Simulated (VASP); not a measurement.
# LiPb (R-3m) in VASP: a series of runs

One crystal, LiPb, is run at these levels: PBEsol; tasks: single point.

Program: VASP 6.6.1. These are calculated values, not measurements. Logs are shortened: lines on timing, memory, paths and dates and some standing lists are left out, and cuts for length are marked.

### 1 The cell of the first run

The structure is trigonal, space group R-3m (No. 166). The conventional cell has a = 4.912 Å, b = 4.912 Å, c = 6.188 Å, α = 90.00°, β = 90.00°, γ = 120.00°. Li (site symmetry -3m) has 8 Pb at 3.02 to 3.09 Å as nearest neighbours. Around Pb (site symmetry -3m) lie 8 Li at 3.02 to 3.09 Å.

### 2 Single point, PBEsol (strain -0.015 along x and y, +0.000 along z, atoms carried along)

File INCAR:

```
PREC     = Accurate       # precision mode
ENCUT    = 520            # plane-wave cutoff, eV
EDIFF    = 1E-6           # SCF threshold, eV
ISMEAR   = 0              # smearing method
SIGMA    = 0.15           # smearing width, eV
LREAL    = False          # projectors in reciprocal space
LASPH    = True           # aspherical terms in the spheres
NELM     = 100            # most SCF steps
ALGO     = Normal         # electronic algorithm
ISIF     = 2              # what is computed and relaxed
LWAVE    = False          # write WAVECAR
LCHARG   = False          # write CHGCAR
GGA      = PS             # functional
NBANDS   = 16             # bands
```

File KPOINTS:

```
regular mesh
0
Gamma
  12 12 12
```

File POSCAR:

```
LiPb
1.0
    2.4560977796      1.4180287142      2.0626700000
   -2.4560977796      1.4180287142      2.0626700000
    0.0000000000     -2.8360574285      2.0626700000
Li Pb
1 1
Direct
    0.5000000000      0.5000000000      0.5000000000
    0.0000000000      0.0000000000      0.0000000000
```

Potentials or basis: VASP PAW PBE potentials, release 64 (Li_sv, Pb_d).

The run is started by

```bash
$ cat potpaw_PBE.64/Li_sv/POTCAR potpaw_PBE.64/Pb_d/POTCAR > POTCAR
$ mpirun -np 1 vasp_std > vasp.out
```

OUTCAR:

```text
PREC = Accurate
   ENCUT = 520
   EDIFF = 1E-6
   ISMEAR = 0
   LREAL = False
   LASPH = True
   NELM = 100
   ISIF = 2
   GGA = PS

 ion  position               nearest neighbor table
   1  0.500  0.500  0.500-   2 3.02   2 3.02   2 3.02   2 3.02   2 3.02   2 3.02   2 3.09   2 3.09

   2  0.000  0.000  0.000-   1 3.02   1 3.02   1 3.02   1 3.02   1 3.02   1 3.02   1 3.09   1 3.09

  LATTYP: Found a trigonal (rhomboedric) cell.
 ALAT       =     3.5068260958
 COS(alpha) =     0.0189461616

  Lattice vectors:

 A1 = (   2.4560977796,   1.4180287142,   2.0626700000)
 A2 = (  -2.4560977796,   1.4180287142,   2.0626700000)
 A3 = (   0.0000000000,  -2.8360574285,   2.0626700000)

Analysis of symmetry for initial positions (statically):
=====================================================================
 Subroutine PRICEL returns:
 Original cell was already a primitive cell.

 Routine SETGRP: Setting up the symmetry group for a
 trigonal (rhombohedral) supercell.

 Subroutine GETGRP returns: Found 12 space group operations
 (whereof 12 operations were pure point group operations)
 out of a pool of 12 trial point group operations.

The static configuration has the point symmetry D_3d.

Analysis of symmetry for dynamics (positions and initial velocities):
=====================================================================
 Subroutine PRICEL returns:
 Original cell was already a primitive cell.

 Routine SETGRP: Setting up the symmetry group for a
 trigonal (rhombohedral) supercell.

 Subroutine GETGRP returns: Found 12 space group operations
 (whereof 12 operations were pure point group operations)
 out of a pool of 12 trial point group operations.

The dynamic configuration has the point symmetry D_3d.

 Subroutine INISYM returns: Found 12 space group operations
 (whereof 12 operations are pure point group operations),
 and found     1 'primitive' translations

----------------------------------------------------------------------------------------

                                     Primitive cell

  volume of cell :      43.1034

  direct lattice vectors                    reciprocal lattice vectors
     2.456097780  1.418028714  2.062670000     0.203574957  0.117534056  0.161602842
    -2.456097780  1.418028714  2.062670000    -0.203574957  0.117534056  0.161602842
     0.000000000 -2.836057429  2.062670000     0.000000000 -0.235068113  0.161602842

  length of vectors
     3.506826096  3.506826096  3.506826096     0.285258647  0.285258647  0.285258647
[... 82 lines left out ...]
   LREAL  =      F    real-space projection
   EDIFFG = 0.1E-04   stopping-criterion for IOM
   NSW    =      0    number of steps for IOM
   IBRION =     -1    ionic relax: 0-MD 1-quasi-New 2-CG
   NFREE  =      0    steps in history (QN), initial steepest desc. (CG)
   ISIF   =      2    stress and relaxation
   ISYM   =      2    0-nonsym 1-usesym 2-fastsym
   POTIM  = 0.5000    time-step for ionic-motion
   TEBEG  =    0.0;   TEEND  =   0.0 temperature during run
   PSTRESS=    0.0 pullay stress
   NELECT =      17.0000    total number of electrons
   NUPDOWN=      -1.0000    fix difference up-down
   EMIN   =  10.00;   EMAX   =-10.00  energy-range for DOS
   EFERMI =   0.00;   METHOD = LEGACY
   ISMEAR =     0;   SIGMA  =   0.15  broadening in eV -4-tet -1-fermi 0-gaus
   EFERMI_NEDOS =   21; number of points for ismear=-14 and -15
   IALGO  =     38    algorithm
   IMIX   =      4    mixing-type and parameters
     AMIX     =   0.40;   BMIX     =  1.00
     AMIX_MAG =   1.60;   BMIX_MAG =  1.00
  volume/ion in A,a.u.               =      21.55       145.44
  Fermi-wavevector in a.u.,A,eV,Ry     =   1.200569  2.268747 19.610985  1.441367
  Thomas-Fermi vector in A             =   2.336402
   LORBIT       =      0    0 simple, 1 ext, 2 COOP (PROOUT), +10 PAW based schemes
   GGA     = PS    functional components
   LHFCALC =     F    Hartree Fock is set to
   AEXX    =    0.0000 exact exchange contribution
   IVDW    =     0    specifies the selected vdW correction
   LEPSILON=     F    determine dielectric tensor
   LRPA    =     F    only Hartree local field effects (RPA)
 non-spin polarized calculation
 Gauss-broadening in eV      SIGMA  =   0.15
  energy-cutoff  :      520.00
  volume of cell :       43.10
 maximum number of plane-waves:      1183
 NGX is ok and might be reduce to    28
   NGX = 13   NGY = 13   NGZ = 13

 number of electron      17.0000014 magnetization

 Free energy of the ion-electron system (eV)
  ---------------------------------------------------
  ext. energy  EPLUGINS =         0.00000000
  ---------------------------------------------------
  free energy    TOTEN  =        -6.54606501 eV

  energy without entropy =       -6.53642536  energy(sigma->0) =       -6.54124519

 E-fermi :   5.6950     XC(G=0):  -9.6844

 val. band max:        5.6642827662   @ k =  -0.2500   0.3333   0.2500
 cond. band min:       5.6980316716   @ k =   0.5000   0.2500  -0.0000
 fundamental gap:      0.0337489054
 Fermi energy:         5.6950350634

 k-point     1 :       0.0000    0.0000    0.0000
  band No.  band energies     occupation
      1     -40.3168      2.00000
      2     -11.1809      2.00000
      3     -11.1809      2.00000
      4     -10.9141      2.00000
      5     -10.9141      2.00000
      6     -10.9090      2.00000
[... 433 lines left out ...]
      3     -11.0188      2.00000
      4     -10.9886      2.00000
      5     -10.9341      2.00000
      6     -10.9253      2.00000
[... 8 lines left out ...]
     15      16.7106      0.00000
     16      17.7819      0.00000

 [... further k-points ...]

------------------------ aborting loop because EDIFF is reached ----------------------------------------

  FORCE on cell =-STRESS in cart. coord.  units (eV):
  Direction    XX          YY          ZZ          XY          YZ          ZX
  --------------------------------------------------------------------------------------
  -------------------------------------------------------------------------------------
  Total        0.1530417      0.1530417     -0.1254100     -0.0000000      0.0000000      0.0000000
  in kB        5.6886424      5.6886424     -4.6615586     -0.0000000      0.0000000      0.0000000
  external PRESSURE =       2.2385754 kB  Pullay stress =       0.0000000 kB

 VOLUME and BASIS-vectors are now :
 -----------------------------------------------------------------------------
  energy-cutoff  :      520.00
  volume of cell :       43.10
      direct lattice vectors                 reciprocal lattice vectors
     2.456097780  1.418028714  2.062670000     0.203574957  0.117534056  0.161602842
    -2.456097780  1.418028714  2.062670000    -0.203574957  0.117534056  0.161602842
     0.000000000 -2.836057429  2.062670000     0.000000000 -0.235068113  0.161602842

 POSITION                                       TOTAL-FORCE (eV/Angst)
 -----------------------------------------------------------------------------------
      0.00000     -0.00000      3.09400         0.000000     -0.000000      0.000000
      0.00000      0.00000      0.00000         0.000000      0.000000     -0.000000
 -----------------------------------------------------------------------------------
    total drift:                               -0.000000     -0.000000      0.000000

  FREE ENERGIE OF THE ION-ELECTRON SYSTEM (eV)
  ---------------------------------------------------
  free  energy   TOTEN  =        -6.5460650095 eV

  energy  without entropy=       -6.5364253618  energy(sigma->0) =       -6.54124519
```

OSZICAR:

```text
N       E                     dE             d eps       ncg     rms          rms(c)
DAV:   1     0.133754462627E+03    0.13375E+03   -0.78098E+03  6064   0.115E+03
DAV:   2     0.250512506449E+01   -0.13125E+03   -0.12596E+03  6672   0.310E+02
DAV:   3    -0.639541405056E+01   -0.89005E+01   -0.87985E+01 11304   0.737E+01
DAV:   4    -0.660319342754E+01   -0.20778E+00   -0.20723E+00  7176   0.871E+00
DAV:   5    -0.661077094407E+01   -0.75775E-02   -0.75758E-02  9840   0.170E+00    0.128E+00
DAV:   6    -0.655903736003E+01    0.51734E-01   -0.65022E-02  7888   0.394E+00    0.605E-01
DAV:   7    -0.654711419065E+01    0.11923E-01   -0.22906E-02  8584   0.205E+00    0.169E-01
DAV:   8    -0.654605591971E+01    0.10583E-02   -0.16606E-03  8728   0.531E-01    0.176E-02
DAV:   9    -0.654606663795E+01   -0.10718E-04   -0.17048E-04  8448   0.113E-01    0.157E-02
DAV:  10    -0.654606438964E+01    0.22483E-05   -0.51171E-06  8632   0.212E-02    0.551E-03
DAV:  11    -0.654606500955E+01   -0.61990E-06   -0.11334E-06  6872   0.150E-02
   1 F= -.65460650E+01 E0= -.65412452E+01  d E =-.963965E-02
```

Run time: 84 s. Hardware: 1 thread of AMD EPYC 7R43 (Zen 3), shared host; peak memory 0.21 GiB.

Results:

* Free energy: -6.5461 eV
* Band gap on the k mesh: none (metal or under the smearing width)

Caveat: the cutoff is under 1.25 times the usual one of these potentials, so pressure, stress and relaxed cells hold a basis-set (Pulay) error; the PAW data sets were made with another functional, which shifts forces and pressure a little. The run has no spin-orbit coupling, so splittings on Pb are missing.

### 3 Single point, PBEsol (strain +0.000 along x and y, -0.015 along z, atoms carried along)

File INCAR:

```
PREC = Accurate
ENCUT = 520
EDIFF = 1E-6
ISMEAR = 0
SIGMA = 0.15
LREAL = False
LASPH = True
NELM = 80
ALGO = Fast
ISIF = 2
LWAVE = False
LCHARG = False
GGA = PS
NBANDS = 16
```

KPOINTS is that of step 2.

File POSCAR:

```
LiPb
1.0
    2.4935002839      1.4396230601      2.0317299500
   -2.4935002839      1.4396230601      2.0317299500
    0.0000000000     -2.8792461203      2.0317299500
Li Pb
1 1
Direct
    0.5000000000      0.5000000000      0.5000000000
    0.0000000000      0.0000000000      0.0000000000
```

Potentials or basis: VASP PAW PBE potentials, release 64 (Li_sv, Pb_d).

The run is started by

```bash
$ cat potpaw_PBE.64/Li_sv/POTCAR potpaw_PBE.64/Pb_d/POTCAR > POTCAR
$ mpirun -np 1 vasp_std > vasp.out
```

Run time: 2.2 min. Hardware: 1 thread of AMD EPYC 7R43 (Zen 3), shared host; peak memory 0.21 GiB.

It converged, with:

| Property | Result |
| --- | --- |
| Free energy | -6.5490 eV |
| Band gap on the k mesh | none (metal or under the smearing width) |

Levels at points of the mesh, in eV from the Fermi level:
```
           k point  band 6  band 7  band 8  band 9  band 10  band 11  band 12  band 13
(0.00, 0.00, 0.00)  -16.60  -10.60    2.25    2.26     2.26     5.53     6.45     6.45
(0.50, 0.00, 0.00)  -16.59   -9.06   -4.05    4.61     4.62     5.98     7.33     7.34
(0.50, 0.50, 0.00)  -16.47   -7.34   -2.84   -2.83     2.27     6.50     8.42     8.95
(0.50, 0.50, 0.50)  -16.47   -5.75   -0.64   -0.64    -0.63     2.48     2.48     2.50
```

Caveat: the cutoff is under 1.25 times the usual one of these potentials, so pressure, stress and relaxed cells hold a basis-set (Pulay) error; the PAW data sets were made with another functional, which shifts forces and pressure a little.

[end of part 1 of 2]
